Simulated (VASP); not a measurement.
# BePd (P4mm) in VASP: a series of runs, part 2 of 2

VASP 6.6.1.

### Step 4. Single point, r2SCAN

POSCAR

```
BePd
1.0
    2.8130000000      0.0000000000      0.0000000000
    0.0000000000      2.8130000000      0.0000000000
    0.0000000000      0.0000000000      2.8130000000
Be Pd
1 1
Direct
    0.0533238535      0.0000000000      0.0000000000
    0.5000000000      0.5000000000      0.5000000000
```

INCAR.step1

```
PREC = Accurate ; ENCUT = 520
ISMEAR = 0 ; SIGMA = 0.15
LREAL = F ; LASPH = T
NELM = 60 ; NBANDS = 13
GGA = PE ; ALGO = Normal
EDIFF = 1E-4 ; LWAVE = T
LCHARG = F
```

INCAR.step2

```
PREC = Accurate ; ENCUT = 520
EDIFF = 1E-6 ; ISMEAR = 0
SIGMA = 0.15 ; LREAL = F
LASPH = T ; NELM = 60
ALGO = Normal ; ISIF = 2
LWAVE = F ; LCHARG = F
METAGGA = R2SCAN ; LMIXTAU = T
NBANDS = 13 ; ISTART = 1
```

KPOINTS

```
regular mesh
0
Gamma
  16 16 16
```

Potentials or basis: VASP PAW PBE potentials, release 64 (Be, Pd).

Launch:

```sh
cat potpaw_PBE.64/Be/POTCAR potpaw_PBE.64/Pd/POTCAR > POTCAR
cp INCAR.step1 INCAR
mpirun -np 1 vasp_std > vasp.out
cp INCAR.step2 INCAR
mpirun -np 1 vasp_std > vasp.out
```

OUTCAR:

```text
PREC = Accurate
   ENCUT = 520
   EDIFF = 1E-6
   ISMEAR = 0
   LREAL = F
   LASPH = T
   NELM = 60
   ISIF = 2
   METAGGA = R2SCAN
   ISTART = 1

 ion  position               nearest neighbor table
   1  0.053  0.000  0.000-   2 2.35   2 2.35   2 2.35   2 2.35   2 2.53   2 2.53   2 2.53   2 2.53

   2  0.500  0.500  0.500-   1 2.35   1 2.35   1 2.35   1 2.35   1 2.53   1 2.53   1 2.53   1 2.53

  LATTYP: Found a simple cubic cell.
 ALAT       =     2.8130000000

  Lattice vectors:

 A1 = (   2.8130000000,   0.0000000000,   0.0000000000)
 A2 = (   0.0000000000,   2.8130000000,   0.0000000000)
 A3 = (   0.0000000000,   0.0000000000,   2.8130000000)

Analysis of symmetry for initial positions (statically):
=====================================================================
 Subroutine PRICEL returns:
 Original cell was already a primitive cell.

 Routine SETGRP: Setting up the symmetry group for a
 simple cubic supercell.

 Subroutine GETGRP returns: Found  8 space group operations
 (whereof  8 operations were pure point group operations)
 out of a pool of 48 trial point group operations.

The static configuration has the point symmetry C_4v.

Analysis of symmetry for dynamics (positions and initial velocities):
=====================================================================
 Subroutine PRICEL returns:
 Original cell was already a primitive cell.

 Routine SETGRP: Setting up the symmetry group for a
 simple cubic supercell.

 Subroutine GETGRP returns: Found  8 space group operations
 (whereof  8 operations were pure point group operations)
 out of a pool of 48 trial point group operations.

The dynamic configuration has the point symmetry C_4v.

 Subroutine INISYM returns: Found  8 space group operations
 (whereof  8 operations are pure point group operations),
 and found     1 'primitive' translations

[... 117 lines left out ...]
  Thomas-Fermi vector in A             =   2.461331
   LORBIT       =      0    0 simple, 1 ext, 2 COOP (PROOUT), +10 PAW based schemes
   METAGGA = R2SCAN    functional components
   LHFCALC =     F    Hartree Fock is set to
   AEXX    =    0.0000 exact exchange contribution
   IVDW    =     0    specifies the selected vdW correction
   LEPSILON=     F    determine dielectric tensor
   LRPA    =     F    only Hartree local field effects (RPA)
 non-spin polarized calculation
 Gauss-broadening in eV      SIGMA  =   0.15
  energy-cutoff  :      520.00
  volume of cell :       22.26
 maximum number of plane-waves:       624
 NGX is ok and might be reduce to    24
   NGX = 11   NGY = 11   NGZ = 11

 number of electron      12.0000003 magnetization

 Free energy of the ion-electron system (eV)
  ---------------------------------------------------
  ext. energy  EPLUGINS =         0.00000000
  ---------------------------------------------------
  free energy    TOTEN  =       -28.41426727 eV

  energy without entropy =      -28.40538167  energy(sigma->0) =      -28.40982447

 E-fermi :   9.8433     XC(G=0): -13.4479

 val. band max:        9.8424718565   @ k =   0.5000   0.1250   0.0625
 cond. band min:       9.8457630223   @ k =   0.1875   0.1250   0.5000
 fundamental gap:      0.0032911658
 Fermi energy:         9.8432645834

 k-point     1 :       0.0000    0.0000    0.0000
  band No.  band energies     occupation
      1      -0.4127      2.00000
      2       3.9574      2.00000
      3       3.9655      2.00000
      4       7.3198      2.00000
      5       7.3283      2.00000
      6       7.3283      2.00000
      7      15.7320      0.00000
      8      15.7320      0.00000
      9      15.9133      0.00000
     10      24.3599      0.00000
     11      24.6425      0.00000
     12      27.5933      0.00000
     13      30.7734      0.00000
[... 354 lines left out ...]
  band No.  band energies     occupation
      1       0.3558      2.00000
      2       4.1518      2.00000
      3       4.3194      2.00000
      4       6.6477      2.00000
      5       6.7794      2.00000
      6       7.3182      2.00000
      7      13.5295      0.00000
      8      16.6153      0.00000
      9      17.2557      0.00000
     10      23.7106      0.00000
     11      26.1249      0.00000
     12      28.4992      0.00000
     13      30.7334      0.00000

 [... further k-points ...]
[... 5 lines left out ...]
  --------------------------------------------------------------------------------------
  -------------------------------------------------------------------------------------
  Total        0.1011262      0.3040848      0.3040848      0.0000000      0.0000000      0.0000000
  in kB        7.2788917     21.8874986     21.8874986      0.0000000      0.0000000      0.0000000
  external PRESSURE =      17.0179630 kB  Pullay stress =       0.0000000 kB

 VOLUME and BASIS-vectors are now :
 -----------------------------------------------------------------------------
  energy-cutoff  :      520.00
  volume of cell :       22.26
      direct lattice vectors                 reciprocal lattice vectors
     2.813000000  0.000000000  0.000000000     0.355492357  0.000000000  0.000000000
     0.000000000  2.813000000  0.000000000     0.000000000  0.355492357  0.000000000
     0.000000000  0.000000000  2.813000000     0.000000000  0.000000000  0.355492357

 POSITION                                       TOTAL-FORCE (eV/Angst)
 -----------------------------------------------------------------------------------
      0.15000      0.00000      0.00000        -0.656454      0.000000      0.000000
      1.40650      1.40650      1.40650         0.656454      0.000000     -0.000000
 -----------------------------------------------------------------------------------
    total drift:                                0.000093     -0.000000      0.000000

  FREE ENERGIE OF THE ION-ELECTRON SYSTEM (eV)
  ---------------------------------------------------
  free  energy   TOTEN  =       -28.4142672653 eV

  energy  without entropy=      -28.4053816708  energy(sigma->0) =      -28.40982447
```

OUTCAR.step1:

```text
PREC = Accurate
   ENCUT = 520
   ISMEAR = 0
   LREAL = F
   LASPH = T
[... 606 lines left out ...]
 -----------------------------------------------------------------------------------
      0.15000      0.00000      0.00000        -0.632115      0.000000     -0.000000
      1.40650      1.40650      1.40650         0.632115      0.000000      0.000000
 -----------------------------------------------------------------------------------
    total drift:                               -0.007831     -0.000000      0.000000

  FREE ENERGIE OF THE ION-ELECTRON SYSTEM (eV)
  ---------------------------------------------------
  free  energy   TOTEN  =       -10.0960023573 eV

  energy  without entropy=      -10.0866433141  energy(sigma->0) =      -10.09132284
```

Run time: 7.6 min. Hardware: 1 thread of Oxide Virtual Turin-like, shared host; peak memory 0.22 GiB.

Results:

| Item | Value |
| --- | --- |
| Free energy | -28.4143 eV |
| Pressure | 1.7 GPa |
| Largest force | 0.656 eV/Å |
| Band gap on the k mesh | zero (band 6 reaches 14.74 eV, above the bottom of band 7 at 8.44 eV) |

Forces in eV/Å, atoms in the order of the input:
```
Be  -0.656  0.000  0.000
Pd   0.656  0.000  0.000
```

Stress tensor (GPa, compression positive):
```
0.73 0.00 0.00
0.00 2.19 0.00
0.00 0.00 2.19
```

Caveat: the cell differs from its parent crystal (all Be atoms moved -0.150 Å, as atom 1 towards its neighbour atom 1 (Be) at 2.813 Å); the PAW data sets were made with another functional, which shifts forces and pressure a little.

### Step 5. Single point, r2SCAN

POSCAR, as its differences from that of step 4:

```diff
@@ -8,3 +8,3 @@
 Direct
-    0.0533238535      0.0000000000      0.0000000000
+   -0.0933167437      0.0000000000      0.0000000000
     0.5000000000      0.5000000000      0.5000000000
```

INCAR.step1

```
SYSTEM = BePd
PREC = Accurate
ENCUT = 520
ISMEAR = 0
SIGMA = 0.15
LREAL = .False.
LASPH = .True.
NELM = 60
NBANDS = 13
GGA = PE
ALGO = Normal
EDIFF = 1E-4
LWAVE = .True.
LCHARG = .False.
```

INCAR.step2

```
SYSTEM = BePd
PREC = Accurate
ENCUT = 520
EDIFF = 1E-6
ISMEAR = 0
SIGMA = 0.15
LREAL = .False.
LASPH = .True.
NELM = 60
ALGO = Normal
ISIF = 2
LWAVE = .False.
LCHARG = .False.
METAGGA = R2SCAN
LMIXTAU = .True.
NBANDS = 13
ISTART = 1
```

KPOINTS

```
Automatic mesh
0
Gamma
  16 16 16
  0 0 0
```

Launch:

```sh
cat potpaw_PBE.64/Be/POTCAR potpaw_PBE.64/Pd/POTCAR > POTCAR
cp INCAR.step1 INCAR
mpirun -np 1 vasp_std > vasp.out
cp INCAR.step2 INCAR
mpirun -np 1 vasp_std > vasp.out
```

It took 11 min on 1 thread of Oxide Virtual Turin-like, shared host; peak memory 0.21 GiB.

It converged, with:

```yaml
Free_energy: -28.3130 eV
Pressure: 4.3 GPa
Largest_force: 1.145 eV/Å
Band_gap_on_the_k_mesh: zero (band 6 reaches 14.42 eV, above the bottom of band 7 at 8.40 eV)
```

Forces in eV/Å, atoms in the order of the input:
```
Be   1.145  0.000  0.000
Pd  -1.145  0.000  0.000
```

Stress tensor (GPa, compression positive):
```
1.40 0.00 0.00
0.00 5.80 0.00
0.00 0.00 5.80
```

Levels at points of the mesh, in eV from the Fermi level:
```
           k point  band 2  band 3  band 4  band 5  band 6  band 7  band 8  band 9  band 10  band 11
(0.00, 0.00, 0.00)   -5.96   -5.94   -2.60   -2.57   -2.57    5.91    5.91    6.47    13.99    14.89
(0.50, 0.00, 0.00)   -5.43   -5.02   -4.11   -4.11   -2.45    0.09   10.69   10.69    12.02    15.84
(0.00, 0.50, 0.00)   -5.39   -5.09   -4.25   -3.98   -2.39   -0.09    9.45   11.19    13.21    14.84
(0.50, 0.50, 0.00)   -5.31   -3.74   -3.58   -1.91   -1.71   -1.43    5.66    6.07     9.87    16.87
(0.00, 0.50, 0.50)   -5.06   -3.79   -3.79   -1.71   -1.71   -1.44    5.76    6.08    10.36    16.99
(0.50, 0.50, 0.50)   -6.75   -6.75   -1.37   -1.35    4.56    5.08    5.08    6.04     7.92     7.97
```

Caveat: the cell differs from its parent crystal (all Be atoms moved +0.263 Å, as atom 1 towards its neighbour atom 1 (Be) at 2.813 Å); the PAW data sets were made with another functional, which shifts forces and pressure a little.
